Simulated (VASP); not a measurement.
# ZrO2 (P4_2/nmc) under a change of volume, part 2 of 3

Strain engineering needs slopes: what does a change of volume do to the lattice and the band edges of ZrO2?

VASP 6.6.1, plane waves and PAW; the level of theory is named at each step.

So far: Set-up; Relax the crystal, LDA; Relax at fixed volume, LDA.

## 4. Dielectric response, LDA

Linear response gives the dielectric tensors, Born charges and zone-centre modes.

Level: LDA; plane waves and PAW (Zr_sv, O).

Contents of INCAR:

```
SYSTEM = ZrO2
PREC = Accurate
ENCUT = 600
EDIFF = 1E-08
NELM = 120
ISMEAR = 0
SIGMA = 0.02
LREAL = .FALSE.
ALGO = Normal
GGA = CA
NBANDS = 30
LASPH = .TRUE.
LWAVE = .FALSE.
LCHARG = .FALSE.
KPAR = 4
LEPSILON = .TRUE.
IBRION = 8
NSW = 1
```

Contents of POSCAR:

```
ZrO2
1.0
    3.5400046342      0.0000000000      0.0000000000
    0.0000000000      3.5400046342      0.0000000000
    0.0000000000      0.0000000000      5.0636350923
Zr O
2 4
Direct
    0.0000000000      0.0000000000      0.0000000000
    0.5000000000      0.5000000000      0.5000000000
    0.0000000000      0.5000000000      0.2131363647
    0.0000000000      0.5000000000      0.7131363647
    0.5000000000      0.0000000000      0.2868636353
    0.5000000000      0.0000000000      0.7868636353
```

Contents of KPOINTS:

```
Automatic mesh
0
Gamma
6 6 5
0 0 0
```

PAW data sets: Zr_sv and O (LDA family, release 64).

Launch:

```
> mpirun -np 4 vasp_std
```

Log:

```text
[... set-up lines as in an earlier step ...]
 entering main loop
       N       E                     dE             d eps       ncg     rms          rms(c)
DAV:   1     0.481870314518E+03    0.48187E+03   -0.30103E+04  1800   0.184E+03
DAV:   2    -0.415008530391E+02   -0.52337E+03   -0.50386E+03  2254   0.466E+02
DAV:   3    -0.731183047083E+02   -0.31617E+02   -0.31456E+02  2636   0.111E+02
DAV:   4    -0.746993462524E+02   -0.15810E+01   -0.15794E+01  2650   0.197E+01
[...]
DAV:  14    -0.628079717202E+02    0.32260E-08   -0.34082E-07  2198   0.389E-03    0.186E-03
DAV:  15    -0.628079717331E+02   -0.12929E-07   -0.39622E-08  2158   0.123E-03    0.137E-04
DAV:  16    -0.628079717334E+02   -0.24284E-09   -0.35141E-09  1296   0.402E-04
   1 F= -.62807972E+02 E0= -.62807972E+02  d E =-.299895E-59
 Linear response reoptimize wavefunctions to high precision
DAV:   1    -0.628079717334E+02   -0.60936E-10   -0.19724E-09  1426   0.262E-04
DAV:   2    -0.628079717335E+02   -0.87311E-10   -0.46294E-10  1206   0.118E-04
 Linear response G [H, r] |phi>, progress :
  Direction:   1
       N       E                     dE             d eps       ncg     rms
RMM:   1    -0.188212624707E+03   -0.18821E+03    0.13495E+03  3974   0.192E+02
RMM:   2    -0.184884062594E+03    0.33286E+01   -0.62526E+01  3376   0.381E+01
RMM:   3    -0.188256692593E+03   -0.33726E+01   -0.19833E+01  4102   0.131E+01
RMM:   4    -0.188726793917E+03   -0.47010E+00   -0.28416E+00  4288   0.510E+00
[...]
RMM:  20    -0.188831152981E+03    0.75540E-06   -0.13994E-04  3586   0.237E-03
RMM:  21    -0.188831154156E+03   -0.11754E-05   -0.13056E-04  3477   0.233E-03
RMM:  22    -0.188831153550E+03    0.60668E-06   -0.10036E-04  3334   0.231E-03
 Linear response G [H, r] |phi>, progress :
  Direction:   2
       N       E                     dE             d eps       ncg     rms
RMM:   1    -0.179409780965E+03   -0.17941E+03    0.14821E+03  3957   0.192E+02
RMM:   2    -0.179681109432E+03   -0.27133E+00   -0.71322E+01  3355   0.368E+01
RMM:   3    -0.182590951195E+03   -0.29098E+01   -0.15926E+01  3853   0.114E+01
RMM:   4    -0.182978048965E+03   -0.38710E+00   -0.25792E+00  4127   0.464E+00
[...]
RMM:  20    -0.183067677819E+03    0.99487E-06    0.18645E-04  3375   0.249E-03
RMM:  21    -0.183067677204E+03    0.61540E-06    0.16375E-04  3265   0.242E-03
RMM:  22    -0.183067677870E+03   -0.66684E-06    0.29549E-05  3174   0.238E-03
 Linear response G [H, r] |phi>, progress :
  Direction:   3
       N       E                     dE             d eps       ncg     rms
RMM:   1    -0.183250298271E+03   -0.18325E+03    0.13949E+03  3918   0.190E+02
RMM:   2    -0.181558328694E+03    0.16920E+01   -0.60976E+01  3329   0.371E+01
RMM:   3    -0.184482915841E+03   -0.29246E+01   -0.16844E+01  3887   0.119E+01
[...]
RMM:  27    -0.743617850738E+00   -0.54854E-09   -0.75034E-07  5736   0.547E-05    0.371E-07
RMM:  28    -0.743617849838E+00    0.90038E-09   -0.75136E-07  5644   0.544E-05    0.323E-07
RMM:  29    -0.743617851922E+00   -0.20845E-08   -0.74718E-07  5408   0.542E-05    0.344E-07
 first order change of Fermi-energy  -0.13290E+00
 force on displaced ion       1 direction 3 :   0.000   0.000 -26.762
 Born effective charge ion    1 direction 3 :   0.000   0.000   5.216
 Linear response progress:
  Degree of freedom:   3/  5
       N       E                     dE             d eps       ncg     rms          rms(c)
RMM:   1    -0.370872938850E+00   -0.37087E+00    0.16012E-01  8067   0.288E+00
RMM:   2    -0.358573079681E+00    0.12300E-01   -0.20319E-02  6929   0.603E-01    0.169E-01
RMM:   3    -0.360102132297E+00   -0.15291E-02   -0.30477E-03  7200   0.222E-01    0.851E-02
RMM:   4    -0.361769594341E+00   -0.16675E-02   -0.83314E-04  7136   0.140E-01    0.194E-02
[...]
RMM:  13    -0.361946100706E+00   -0.53862E-07   -0.16104E-07  9460   0.150E-04    0.147E-05
RMM:  14    -0.361946112471E+00   -0.11765E-07   -0.14280E-07  9610   0.104E-04    0.469E-06
RMM:  15    -0.361946110323E+00    0.21479E-08   -0.69021E-08  9673   0.780E-05    0.467E-06
 first order change of Fermi-energy  -0.83128E-02
 force on displaced ion       3 direction 1 :  -7.955   0.000   0.001
 Born effective charge ion    3 direction 1 :  -2.278   0.000  -0.000
 Linear response progress:
  Degree of freedom:   4/  5
       N       E                     dE             d eps       ncg     rms          rms(c)
RMM:   1    -0.377957843066E+00   -0.37796E+00    0.16593E-01  8426   0.308E+00
RMM:   2    -0.361365202325E+00    0.16593E-01   -0.20796E-02  7579   0.638E-01    0.270E-01
RMM:   3    -0.363265752535E+00   -0.19006E-02   -0.44992E-03  7952   0.273E-01    0.145E-01
RMM:   4    -0.365177217762E+00   -0.19115E-02   -0.12260E-03  7658   0.170E-01    0.317E-02
[...]
RMM:  15    -0.365424784819E+00    0.13907E-07   -0.27887E-07  9723   0.948E-05    0.349E-06
RMM:  16    -0.365424763718E+00    0.21102E-07   -0.11715E-07  9481   0.740E-05    0.133E-06
RMM:  17    -0.365424765672E+00   -0.19544E-08   -0.71420E-08  9246   0.634E-05    0.240E-06
 first order change of Fermi-energy   0.79870E-03
 force on displaced ion       3 direction 2 :   0.000 -17.694  -0.002
 Born effective charge ion    3 direction 2 :   0.000  -3.462   0.000
 Linear response progress:
  Degree of freedom:   5/  5
       N       E                     dE             d eps       ncg     rms          rms(c)
RMM:   1    -0.382305036916E+00   -0.38231E+00    0.16603E-01  6164   0.295E+00
RMM:   2    -0.368397138754E+00    0.13908E-01   -0.19845E-02  5339   0.611E-01    0.384E-01
RMM:   3    -0.369749638684E+00   -0.13525E-02   -0.39091E-03  5515   0.255E-01    0.236E-01
RMM:   4    -0.371436930989E+00   -0.16873E-02   -0.15837E-03  5690   0.159E-01    0.627E-02
[...]
RMM:  18    -0.371570183090E+00    0.30361E-07   -0.67060E-08  6848   0.732E-05    0.214E-05
RMM:  19    -0.371570185039E+00   -0.19487E-08   -0.12604E-07  6818   0.618E-05    0.219E-05
RMM:  20    -0.371570186013E+00   -0.97462E-09   -0.65097E-08  6589   0.594E-05    0.157E-05
 first order change of Fermi-energy   0.13838E+02
 force on displaced ion       3 direction 3 :   0.000   0.000 -14.293
 Born effective charge ion    3 direction 3 :   0.000   0.000  -2.609
 Born effective charges drift removed
 Linear response finished
```

Wall time 6.3 min (4 MPI ranks of Intel Xeon 6975P-C (Granite Rapids), shared host); peak memory 2.4 GiB; 19 min of CPU time.

From OUTCAR (step 4):

```text
  LATTYP: Found a simple tetragonal cell.
 ALAT       =     3.5400046342
 C/A-ratio  =     1.4304035208

 Subroutine GETGRP returns: Found 16 space group operations
 (whereof  8 operations were pure point group operations)

The static configuration has the point symmetry D_2d.
 The point group associated with its full space group is D_4h.

 Found     30 irreducible k-points:

   k-points           NKPTS =     30   k-points in BZ     NKDIM =     30   number of bands    NBANDS=     30

   dimension x,y,z NGX =    28 NGY =   28 NGZ =   40
   dimension x,y,z NGXF=    56 NGYF=   56 NGZF=   80

   ENCUT  =  600.0 eV  44.10 Ry    6.64 a.u.   7.07  7.07 10.11*2*pi/ulx,y,z

   NELECT =      48.0000    total number of electrons

  Total        1.7982854      1.7982854      1.7662730      0.0000000      0.0000000      0.0000000
  in kB       45.4045249     45.4045249     44.5962515      0.0000000      0.0000000      0.0000000
  external PRESSURE =      45.1351005 kB  Pullay stress =       0.0000000 kB

  energy-cutoff  :      600.00
  volume of cell :       63.46
      direct lattice vectors                 reciprocal lattice vectors
     3.540004634  0.000000000  0.000000000     0.282485506  0.000000000  0.000000000
     0.000000000  3.540004634  0.000000000     0.000000000  0.282485506  0.000000000
     0.000000000  0.000000000  5.063635092     0.000000000  0.000000000  0.197486585

 POSITION                                       TOTAL-FORCE (eV/Angst)
 -----------------------------------------------------------------------------------
      0.00000      0.00000      0.00000         0.000000      0.000000     -0.000000
      1.77000      1.77000      2.53182        -0.000000     -0.000000     -0.000000
      0.00000      1.77000      1.07924         0.000000      0.000000      0.002764
      0.00000      1.77000      3.61106         0.000000      0.000000      0.002764
      1.77000      0.00000      1.45257        -0.000000      0.000000     -0.002764
      1.77000      0.00000      3.98439        -0.000000      0.000000     -0.002764
 -----------------------------------------------------------------------------------
    total drift:                                0.000000      0.000000      0.000000

 MACROSCOPIC STATIC DIELECTRIC TENSOR (including local field effects in DFT)
 ------------------------------------------------------
           5.779550     0.000000    -0.000000
           0.000000     5.779550     0.000000
          -0.000000     0.000000     5.361217
 ------------------------------------------------------

 PIEZOELECTRIC TENSOR (including local field effects)  for field in x, y, z        (C/m^2)
          XX          YY          ZZ          XY          YZ          ZX
  --------------------------------------------------------------------------------
  x     0.00000    -0.00000     0.00000     0.00000     0.00000     0.00000
  y     0.00000     0.00000     0.00000     0.00000     0.00000     0.00000
  z     0.00000     0.00000     0.00000     0.00000     0.00000     0.00000

 BORN EFFECTIVE CHARGES (including local field effects) (in |e|, cummulative output)
 ---------------------------------------------------------------------------------
 ion    1
    1     5.73950     0.00000     0.00000
    2     0.00000     5.73950     0.00000
    3     0.00000     0.00000     5.21407
 ion    2
    1     5.73950     0.00000     0.00000
    2     0.00000     5.73950     0.00000
    3     0.00000     0.00000     5.21407
 ion    3
    1    -2.27739     0.00000    -0.00000
    2     0.00000    -3.46211     0.00000
    3     0.00000     0.00000    -2.60704
 ion    4
    1    -3.46211     0.00000     0.00000
    2     0.00000    -2.27739     0.00000
    3     0.00000     0.00000    -2.60704
 ion    5
    1    -2.27739     0.00000     0.00000
    2     0.00000    -3.46211     0.00000
    3     0.00000     0.00000    -2.60704
 ion    6
    1    -3.46211     0.00000    -0.00000
    2     0.00000    -2.27739     0.00000
    3     0.00000     0.00000    -2.60704

 Eigenvectors and eigenvalues of the dynamical matrix
 ----------------------------------------------------

   1 f  =   20.458083 THz   128.541927 2PiTHz  682.408199 cm-1    84.607795 meV
             X         Y         Z           dx          dy          dz
      0.000000  0.000000  0.000000     0.000000   -0.000000    0.000000
      1.770002  1.770002  2.531818    -0.000000    0.000000   -0.000000
      0.000000  1.770002  1.079245    -0.000000   -0.000000   -0.500000
      0.000000  1.770002  3.611062     0.000000   -0.000000    0.500000
      1.770002  0.000000  1.452573     0.000000    0.000000   -0.500000
      1.770002  0.000000  3.984390    -0.000000    0.000000    0.500000

   2 f  =   19.777114 THz   124.263273 2PiTHz  659.693518 cm-1    81.791535 meV
             X         Y         Z           dx          dy          dz
      0.000000  0.000000  0.000000    -0.087783   -0.002226   -0.000000
      1.770002  1.770002  2.531818     0.087783    0.002226   -0.000000
      0.000000  1.770002  1.079245     0.042118    0.017754   -0.000000
      0.000000  1.770002  3.611062    -0.700142   -0.001068    0.000000
      1.770002  0.000000  1.452573    -0.042118   -0.017754   -0.000000
      1.770002  0.000000  3.984390     0.700142    0.001068    0.000000

   3 f  =   19.777114 THz   124.263273 2PiTHz  659.693518 cm-1    81.791535 meV
[...]
1.770002  0.000000  1.452573     0.703612   -0.002724    0.000000
      1.770002  0.000000  3.984390     0.046408   -0.041299   -0.000000

   6 f  =   14.670666 THz    92.178513 2PiTHz  489.360743 cm-1    60.672972 meV
             X         Y         Z           dx          dy          dz
      0.000000  0.000000  0.000000    -0.001910    0.032549    0.000000
      1.770002  1.770002  2.531818     0.001910   -0.032549    0.000000
      0.000000  1.770002  1.079245     0.041299    0.046408   -0.000000
      0.000000  1.770002  3.611062     0.002724    0.703612   -0.000000
      1.770002  0.000000  1.452573    -0.041299   -0.046408   -0.000000
      1.770002  0.000000  3.984390    -0.002724   -0.703612    0.000000

   7 f  =   13.372640 THz    84.022775 2PiTHz  446.063254 cm-1    55.304770 meV
             X         Y         Z           dx          dy          dz
      0.000000  0.000000  0.000000    -0.126647    0.201411    0.000000
      1.770002  1.770002  2.531818    -0.126647    0.201411   -0.000000
      0.000000  1.770002  1.079245    -0.048621   -0.558371   -0.000000
      0.000000  1.770002  3.611062     0.351102    0.077324   -0.000000
      1.770002  0.000000  1.452573    -0.048621   -0.558371   -0.000000
      1.770002  0.000000  3.984390     0.351102    0.077324   -0.000000

   8 f  =   13.372640 THz    84.022775 2PiTHz  446.063254 cm-1    55.304770 meV
             X         Y         Z           dx          dy          dz
      0.000000  0.000000  0.000000    -0.201411   -0.126647    0.000000
      1.770002  1.770002  2.531818    -0.201411   -0.126647   -0.000000
      0.000000  1.770002  1.079245    -0.077324    0.351102   -0.000000
      0.000000  1.770002  3.611062     0.558371   -0.048621    0.000000
      1.770002  0.000000  1.452573    -0.077324    0.351102   -0.000000
      1.770002  0.000000  3.984390     0.558371   -0.048621   -0.000000

   9 f  =   10.221824 THz    64.225613 2PiTHz  340.963338 cm-1    42.274047 meV
             X         Y         Z           dx          dy          dz
      0.000000  0.000000  0.000000    -0.000000    0.000000   -0.359997
      1.770002  1.770002  2.531818    -0.000000    0.000000   -0.359997
      0.000000  1.770002  1.079245     0.000000   -0.000000    0.430350
      0.000000  1.770002  3.611062     0.000000    0.000000    0.430350
      1.770002  0.000000  1.452573     0.000000   -0.000000    0.430350
      1.770002  0.000000  3.984390     0.000000    0.000000    0.430350

  10 f  =   10.174602 THz    63.928908 2PiTHz  339.388184 cm-1    42.078753 meV
             X         Y         Z           dx          dy          dz
      0.000000  0.000000  0.000000     0.000000    0.000000    0.687297
      1.770002  1.770002  2.531818     0.000000    0.000000   -0.687297
      0.000000  1.770002  1.079245    -0.000000   -0.000000    0.117523
      0.000000  1.770002  3.611062    -0.000000   -0.000000   -0.117523
      1.770002  0.000000  1.452573    -0.000000   -0.000000   -0.117523
      1.770002  0.000000  3.984390    -0.000000    0.000000    0.117523

  11 f  =    7.418610 THz    46.612501 2PiTHz  247.458191 cm-1    30.680892 meV
             X         Y         Z           dx          dy          dz
      0.000000  0.000000  0.000000    -0.000000    0.000000    0.000000
      1.770002  1.770002  2.531818     0.000000   -0.000000   -0.000000
      0.000000  1.770002  1.079245     0.000000    0.000000   -0.500000
      0.000000  1.770002  3.611062    -0.000000   -0.000000   -0.500000
      1.770002  0.000000  1.452573     0.000000    0.000000    0.500000
      1.770002  0.000000  3.984390    -0.000000   -0.000000    0.500000

  12 f  =    5.384334 THz    33.830770 2PiTHz  179.602058 cm-1    22.267807 meV
             X         Y         Z           dx          dy          dz
      0.000000  0.000000  0.000000    -0.227121   -0.146055   -0.000000
      1.770002  1.770002  2.531818    -0.227121   -0.146055   -0.000000
      0.000000  1.770002  1.079245     0.549640   -0.003737   -0.000000
      0.000000  1.770002  3.611062    -0.005810    0.353458   -0.000000
      1.770002  0.000000  1.452573     0.549640   -0.003737   -0.000000
      1.770002  0.000000  3.984390    -0.005810    0.353458   -0.000000

  13 f  =    5.384334 THz    33.830770 2PiTHz  179.602058 cm-1    22.267807 meV
             X         Y         Z           dx          dy          dz
      0.000000  0.000000  0.000000    -0.146055    0.227121    0.000000
      1.770002  1.770002  2.531818    -0.146055    0.227121    0.000000
      0.000000  1.770002  1.079245     0.353458    0.005810    0.000000
      0.000000  1.770002  3.611062    -0.003737   -0.549640    0.000000
      1.770002  0.000000  1.452573     0.353458    0.005810    0.000000
      1.770002  0.000000  3.984390    -0.003737   -0.549640    0.000000
    [... 43 further lines ...]
      1.770002  0.000000  1.452573     0.000000    0.000000    0.254556
      1.770002  0.000000  3.984390     0.000000    0.000000    0.254556

 MACROSCOPIC STATIC DIELECTRIC TENSOR IONIC CONTRIBUTION
 ------------------------------------------------------
          33.716266    -0.000000    -0.000000
          -0.000000    33.716266    -0.000000
          -0.000000    -0.000000    15.325547
 ------------------------------------------------------

 ELASTIC MODULI CONTR FROM IONIC RELAXATION (kBar)
 Direction    XX          YY          ZZ          XY          YZ          ZX
 --------------------------------------------------------------------------------
 XX        -714.6010    275.4863   -521.7103      0.0000     -0.0000     -0.0000
 YY         275.4863   -714.6010   -521.7103      0.0000     -0.0000     -0.0000
 ZZ        -521.7103   -521.7103  -1239.6836      0.0000     -0.0000     -0.0000
 XY           0.0000      0.0000      0.0000      0.0000      0.0000      0.0000
 YZ          -0.0000     -0.0000     -0.0000      0.0000   -596.2069     -0.0000
 ZX          -0.0000     -0.0000     -0.0000      0.0000     -0.0000   -609.6095
 --------------------------------------------------------------------------------

 PIEZOELECTRIC TENSOR IONIC CONTR  for field in x, y, z        (C/m^2)
          XX          YY          ZZ          XY          YZ          ZX
  --------------------------------------------------------------------------------
  x    -0.00000     0.00000    -0.00000     0.00000     0.00000     0.00000
  y     0.00000    -0.00000     0.00000     0.00000     0.00000    -0.00000
  z     0.00000    -0.00000     0.00000     0.00000    -0.00000     0.00000

[... 3 further parts left out ...]
```

CONTCAR:

```
ZrO2
   1.00000000000000
     3.5400046342000002    0.0000000000000000    0.0000000000000000
     0.0000000000000000    3.5400046342000002    0.0000000000000000
     0.0000000000000000    0.0000000000000000    5.0636350923000002
  Zr              O
     2     4
Direct
     0.0000000000000000    0.0000000000000000    0.0000000000000000
     0.5000000000000000    0.5000000000000000    0.5000000000000000
     0.0000000000000000    0.5000000000000000    0.2131363646999986
     0.0000000000000000    0.5000000000000000    0.7131363646999986
     0.5000000000000000    0.0000000000000000    0.2868636353000014
     0.5000000000000000    0.0000000000000000    0.7868636353000014
```

This run gave:

```
ε∞, diagonal : 5.78, 5.78, 5.36
```

(Continued in part 3 of 3.)

[Lines on the potential files, build, host, timing and source positions are cut from VASP's logs without a mark.]

[Logs are printed without paths, hosts, clocks, repeated set-up lines and the standing remarks that a program may print on its own settings, such as how far it seeks lower states.]

[Hosts, paths, dates, database ids (printed as entryN), source tags and the programs' standing remarks are cut or masked in the printed files.]

[In band tables of VASP the shares of atoms and orbitals are scaled to a sum of 1 inside the atoms' spheres.]
